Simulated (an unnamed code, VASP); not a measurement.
# GaSb in two plane-wave programs, part 2 of 2

One calculation is typed for both programs; each brings its own data sets. How far apart do they land? The cell is taken from a series of runs on this material, whose earlier steps may have relaxed, scaled, displaced or heated it; both programs get it as it stands.

VASP 6.6.1 and the unnamed code.

So far: The structure; the unnamed code: zone-centre phonons, PBE.

## (3) VASP: zone-centre phonons, PBE

Level of this step: PBE; plane waves and PAW (Ga_d, Sb) (VASP).

The same cell, functional, mesh and smearing now go to VASP, with its own data sets.

Lines of VASP's logs that name or quote its potential files are left out.

INCAR reads:

```
SYSTEM = GaSb
PREC = Accurate
ENCUT = 500
EDIFF = 1E-08
NELM = 120
ISMEAR = 1
SIGMA = 0.2
LREAL = .FALSE.
ALGO = Normal
GGA = PE
NBANDS = 15
LORBIT = 11
LWAVE = .FALSE.
LCHARG = .FALSE.
ISIF = 2
IBRION = 8
LASPH = .TRUE.
GGA_COMPAT = .FALSE.
KPAR = 2
```

POSCAR reads:

```
GaSb
1.0
    0.0000000000      3.0913077023      3.0913077023
    3.0913077023      0.0000000000      3.0913077023
    3.0913077023      3.0913077023      0.0000000000
Ga Sb
1 1
Direct
    0.0000000000      0.0000000000      0.0000000000
    0.2500000000      0.2500000000      0.2500000000
```

KPOINTS reads:

```
Automatic mesh
0
Gamma
12 12 12
0 0 0
```

Potentials, in the order of the species: Ga_d and Sb (PBE family, release 64).

Command:

```
mpirun -np 2 vasp_std
```

Numbers of over 12 decimals in the logs are rounded to 6 here.

The program printed:

```text
[banner, memory and clock lines left out]
running    2 mpi-ranks, on    1 nodes
 distrk:  each k-point on    1 cores,    2 groups
 distr:  one band on    1 cores,    1 groups

 POSCAR found type information on POSCAR GaSb
 POSCAR found :  2 types and       2 ions
 LDA part: xc-table for (Slater+PW92), standard interpolation
 POSCAR, INCAR and KPOINTS ok, starting setup
 FFT: planning ... GRIDC
 FFT: planning ... GRID_SOFT
 FFT: planning ... GRID
 WAVECAR not read
 entering main loop
       N       E                     dE             d eps       ncg     rms          rms(c)
DAV:   1     0.788897864433E+02    0.78890E+02   -0.85669E+03  2192   0.140E+03
DAV:   2    -0.144243261989E+01   -0.80332E+02   -0.77507E+02  2524   0.294E+02
DAV:   3    -0.731441534766E+01   -0.58720E+01   -0.58486E+01  2552   0.658E+01
DAV:   4    -0.741761526487E+01   -0.10320E+00   -0.10318E+00  2747   0.978E+00
DAV:   5    -0.742013003181E+01   -0.25148E-02   -0.25147E-02  2771   0.135E+00    0.305E+00
DAV:   6    -0.738029469702E+01    0.39835E-01   -0.64397E-02  3091   0.405E+00    0.183E+00
DAV:   7    -0.736892129123E+01    0.11373E-01   -0.36425E-02  2531   0.161E+00    0.335E-01
DAV:   8    -0.736986970485E+01   -0.94841E-03   -0.43391E-03  2862   0.787E-01    0.743E-02
DAV:   9    -0.737035427904E+01   -0.48457E-03   -0.66287E-04  2447   0.209E-01    0.328E-02
DAV:  10    -0.737039169504E+01   -0.37416E-04   -0.41534E-05  2692   0.413E-02    0.867E-03
DAV:  11    -0.737041194910E+01   -0.20254E-04   -0.29904E-05  2419   0.382E-02    0.557E-03
DAV:  12    -0.737041278654E+01   -0.83745E-06   -0.13211E-06  2762   0.840E-03    0.644E-04
DAV:  13    -0.737041269126E+01    0.95289E-07   -0.56464E-08  2538   0.242E-03    0.168E-04
DAV:  14    -0.737041275038E+01   -0.59124E-07   -0.14668E-08  2554   0.845E-04    0.488E-05
DAV:  15    -0.737041275417E+01   -0.37935E-08   -0.38612E-10  1801   0.157E-04
   1 F= -.73704128E+01 E0= -.73705599E+01  d E =0.441492E-03
 Linear response reoptimize wavefunctions to high precision
DAV:   1    -0.737041275266E+01    0.15107E-08   -0.91906E-11  2046   0.915E-05
DAV:   2    -0.737041275269E+01   -0.23647E-10   -0.22846E-11  1353   0.465E-05
 Linear response DOF=           2
 Linear response progress:
  Degree of freedom:   1/  2
       N       E                     dE             d eps       ncg     rms          rms(c)
RMM:   1    -0.165379982227E+00   -0.16538E+00    0.64381E-02 10457   0.794E+00
RMM:   2    -0.164415653896E+00    0.96433E-03   -0.26478E-02 15639   0.133E+00    0.380E-02
RMM:   3    -0.164521054462E+00   -0.10540E-03   -0.32983E-03 16313   0.421E-01    0.250E-02
RMM:   4    -0.164433061154E+00    0.87993E-04   -0.15995E-03 17756   0.198E-01    0.121E-02
RMM:   5    -0.164428974010E+00    0.40871E-05   -0.94803E-05 17283   0.553E-02    0.440E-03
RMM:   6    -0.164441466287E+00   -0.12492E-04   -0.10096E-05 17239   0.240E-02    0.461E-04
RMM:   7    -0.164439238259E+00    0.22280E-05   -0.12388E-05 17226   0.106E-02    0.576E-04
RMM:   8    -0.164443684715E+00   -0.44465E-05   -0.15975E-06 17079   0.496E-03    0.125E-04
RMM:   9    -0.164444970342E+00   -0.12856E-05    0.14447E-08 17368   0.231E-03    0.106E-04
RMM:  10    -0.164446340816E+00   -0.13705E-05    0.49310E-07 17358   0.115E-03    0.236E-05
RMM:  11    -0.164446227526E+00    0.11329E-06   -0.53629E-07 16939   0.568E-04    0.292E-05
RMM:  12    -0.164446378506E+00   -0.15098E-06   -0.13026E-07 17587   0.285E-04    0.136E-05
RMM:  13    -0.164446528415E+00   -0.14991E-06    0.96326E-08 17266   0.144E-04    0.129E-06
RMM:  14    -0.164446491694E+00    0.36721E-07    0.52414E-10 16732   0.766E-05    0.737E-06
RMM:  15    -0.164446601208E+00   -0.10951E-06   -0.42642E-08 16832   0.441E-05    0.421E-06
RMM:  16    -0.164446555966E+00    0.45242E-07   -0.13849E-09 16284   0.263E-05    0.133E-06
RMM:  17    -0.164446562680E+00   -0.67136E-08    0.27109E-09 15348   0.166E-05    0.834E-07
 first order change of Fermi-energy  -0.45143E-05
 force on displaced ion       1 direction 1 :  -7.439   0.000   0.000
 Linear response progress:
  Degree of freedom:   2/  2
       N       E                     dE             d eps       ncg     rms          rms(c)
RMM:   1    -0.278481449357E-01   -0.27848E-01    0.12505E-02 16797   0.129E+00
RMM:   2    -0.256497408643E-01    0.21984E-02   -0.31247E-03 15419   0.349E-01    0.638E-02
RMM:   3    -0.256147321146E-01    0.35009E-04   -0.16500E-04 16924   0.942E-02    0.356E-02
RMM:   4    -0.256872454278E-01   -0.72513E-04   -0.30377E-05 17136   0.436E-02    0.460E-03
RMM:   5    -0.257039606368E-01   -0.16715E-04   -0.46442E-06 17958   0.147E-02    0.290E-03
RMM:   6    -0.256989827010E-01    0.49779E-05   -0.16476E-06 16464   0.509E-03    0.849E-04
RMM:   7    -0.256976262783E-01    0.13564E-05   -0.22027E-07 17333   0.168E-03    0.184E-04
RMM:   8    -0.256968055116E-01    0.82077E-06    0.36232E-08 16819   0.581E-04    0.498E-05
RMM:   9    -0.256968287593E-01   -0.23248E-07    0.28678E-09 17102   0.210E-04    0.183E-05
RMM:  10    -0.256969038011E-01   -0.75042E-07    0.29342E-09 16530   0.825E-05    0.238E-06
RMM:  11    -0.256969012925E-01    0.25086E-08    0.20144E-09 17740   0.304E-05    0.290E-06
 first order change of Fermi-energy   0.21990E-03
 force on displaced ion       2 direction 1 :  -7.415   0.000   0.000
 Linear response finished
```

From OUTCAR (step 3):

```text
ion  position               nearest neighbor table
   1  0.000  0.000  0.000-   2 2.68   2 2.68   2 2.68   2 2.68
   2  0.250  0.250  0.250-   1 2.68   1 2.68   1 2.68   1 2.68

  LATTYP: Found a face centered cubic cell.
 ALAT       =     6.1826154046

 Subroutine GETGRP returns: Found 24 space group operations
 (whereof 24 operations were pure point group operations)

The static configuration has the point symmetry T_d .

 Found     72 irreducible k-points:

   k-points           NKPTS =     72   k-points in BZ     NKDIM =     72   number of bands    NBANDS=     15

   dimension x,y,z NGX =    32 NGY =   32 NGZ =   32
   dimension x,y,z NGXF=    64 NGYF=   64 NGZF=   64

   ENCUT  =  500.0 eV  36.75 Ry    6.06 a.u.   7.97  7.97  7.97*2*pi/ulx,y,z

   NELECT =      18.0000    total number of electrons

 k-points in reciprocal lattice and weights: Automatic mesh
   0.00000000  0.00000000  0.00000000       0.001
   0.08333333  0.00000000  0.00000000       0.005
   0.16666667  0.00000000  0.00000000       0.005
   0.25000000  0.00000000  0.00000000       0.005
   0.33333333  0.00000000  0.00000000       0.005
   0.41666667  0.00000000  0.00000000       0.005
   0.50000000  0.00000000  0.00000000       0.002
   0.08333333  0.08333333  0.00000000       0.003
   0.16666667  0.08333333  0.00000000       0.014
[...]
-0.33333333  0.50000000  0.16666667       0.007
  -0.25000000  0.50000000  0.25000000       0.003

 average (electrostatic) potential at core
       1 -65.9707       2 -87.9459

  Total        0.2838574      0.2838574      0.2838574      0.0000000      0.0000000     -0.0000000
  in kB        7.6975774      7.6975774      7.6975774      0.0000000      0.0000000     -0.0000000
  external PRESSURE =       7.6975774 kB  Pullay stress =       0.0000000 kB

  energy-cutoff  :      500.00
  volume of cell :       59.08
      direct lattice vectors                 reciprocal lattice vectors
     0.000000000  3.091307702  3.091307702    -0.161743847  0.161743847  0.161743847
     3.091307702  0.000000000  3.091307702     0.161743847 -0.161743847  0.161743847
     3.091307702  3.091307702  0.000000000     0.161743847  0.161743847 -0.161743847

 POSITION                                       TOTAL-FORCE (eV/Angst)
 -----------------------------------------------------------------------------------
      0.00000      0.00000      0.00000        -0.000000     -0.000000     -0.000000
      1.54565      1.54565      1.54565         0.000000      0.000000      0.000000
 -----------------------------------------------------------------------------------
    total drift:                                0.000001      0.000001      0.000000

 Eigenvectors and eigenvalues of the dynamical matrix
 ----------------------------------------------------

   1 f  =    6.400078 THz    40.212878 2PiTHz  213.483636 cm-1    26.468585 meV
             X         Y         Z           dx          dy          dz
      0.000000  0.000000  0.000000     0.797888   -0.000000    0.000000
      1.545654  1.545654  1.545654    -0.602806    0.000000    0.000000

   2 f  =    6.400078 THz    40.212878 2PiTHz  213.483636 cm-1    26.468585 meV
             X         Y         Z           dx          dy          dz
      0.000000  0.000000  0.000000     0.000000    0.797888    0.000000
      1.545654  1.545654  1.545654    -0.000000   -0.602806    0.000000

   3 f  =    6.400078 THz    40.212878 2PiTHz  213.483636 cm-1    26.468585 meV
             X         Y         Z           dx          dy          dz
      0.000000  0.000000  0.000000     0.000000    0.000000   -0.797888
      1.545654  1.545654  1.545654     0.000000    0.000000    0.602806

   4 f/i=    0.005090 THz     0.031984 2PiTHz    0.169800 cm-1     0.021053 meV
             X         Y         Z           dx          dy          dz
      0.000000  0.000000  0.000000    -0.425884   -0.416051    0.094332
      1.545654  1.545654  1.545654    -0.563711   -0.550695    0.124860

   5 f/i=    0.005090 THz     0.031984 2PiTHz    0.169800 cm-1     0.021053 meV
             X         Y         Z           dx          dy          dz
      0.000000  0.000000  0.000000     0.128064    0.002463    0.589040
      1.545654  1.545654  1.545654     0.169509    0.003260    0.779667

   6 f/i=    0.005090 THz     0.031984 2PiTHz    0.169800 cm-1     0.021053 meV
             X         Y         Z           dx          dy          dz
      0.000000  0.000000  0.000000    -0.406936    0.436200    0.086649
      1.545654  1.545654  1.545654    -0.538630    0.577364    0.114690

 ELASTIC MODULI CONTR FROM IONIC RELAXATION (kBar)
 Direction    XX          YY          ZZ          XY          YZ          ZX
 --------------------------------------------------------------------------------
 XX          -0.0000      0.0000      0.0000     -0.0000      0.0000     -0.0000
 YY           0.0000     -0.0000      0.0000     -0.0000     -0.0000      0.0000
 ZZ           0.0000      0.0000     -0.0000      0.0000     -0.0000     -0.0000
 XY          -0.0000     -0.0000      0.0000   -146.1094     -0.0000     -0.0000
 YZ           0.0000     -0.0000     -0.0000     -0.0000   -146.1094      0.0000
 ZX          -0.0000      0.0000     -0.0000     -0.0000      0.0000   -146.1094
 --------------------------------------------------------------------------------
```

## (4) Comparison

Known differences besides the potentials themselves: VASP's run holds the zone centre alone; the data sets hold 28 valence electrons in the unnamed code (on its default PAW (the set named soft_2) files) and 18 in VASP; the cutoff is 420 eV in the unnamed code and 500 eV in VASP. Total energies have different zeros and are not compared.

Compared:

| quantity | unnamed code | VASP | difference |
| --- | --- | --- | --- |
| optical mode 1 to 3 (cm⁻¹) | 212.1 | 213.5 | -0.66 % |

Modes are paired by rising frequency, not by their patterns, so a pair may set unlike modes beside each other; they are those without the splitting of longitudinal modes.

## (5) Outcome

```
r.m.s. difference of the optical zone-centre modes, each program's sorted by frequency (zone-centre phonons, PBE) : 1.4 cm⁻¹
difference in optical mode 1 to 3 (zone-centre phonons, PBE)                                                      : -0.7 %
```

**Reading.** The r.m.s. difference of the optical zone-centre modes, each program's sorted by frequency is 1.4 cm⁻¹ (zone-centre phonons, PBE). The data sets hold unlike numbers of valence electrons (28 in the unnamed code and 18 in VASP), so part of the differences may come from the potentials. Among the rows given in per cent, the largest difference of the zone-centre phonons, PBE pair is in optical mode 1 to 3, -0.7 %. How closely two codes agree says nothing of how well the functional describes the real material.

[Lines on the potential files, build, host, timing and source positions are cut from VASP's logs without a mark.]

[Logs are printed without paths, hosts, clocks, repeated set-up lines and the standing remarks that a program may print on its own settings, such as how far it seeks lower states.]

[Hosts, paths, dates, database ids (printed as entryN), source tags and the programs' standing remarks are cut or masked in the printed files.]

[VASP runs that did not converge can be left out without a line of their own.]
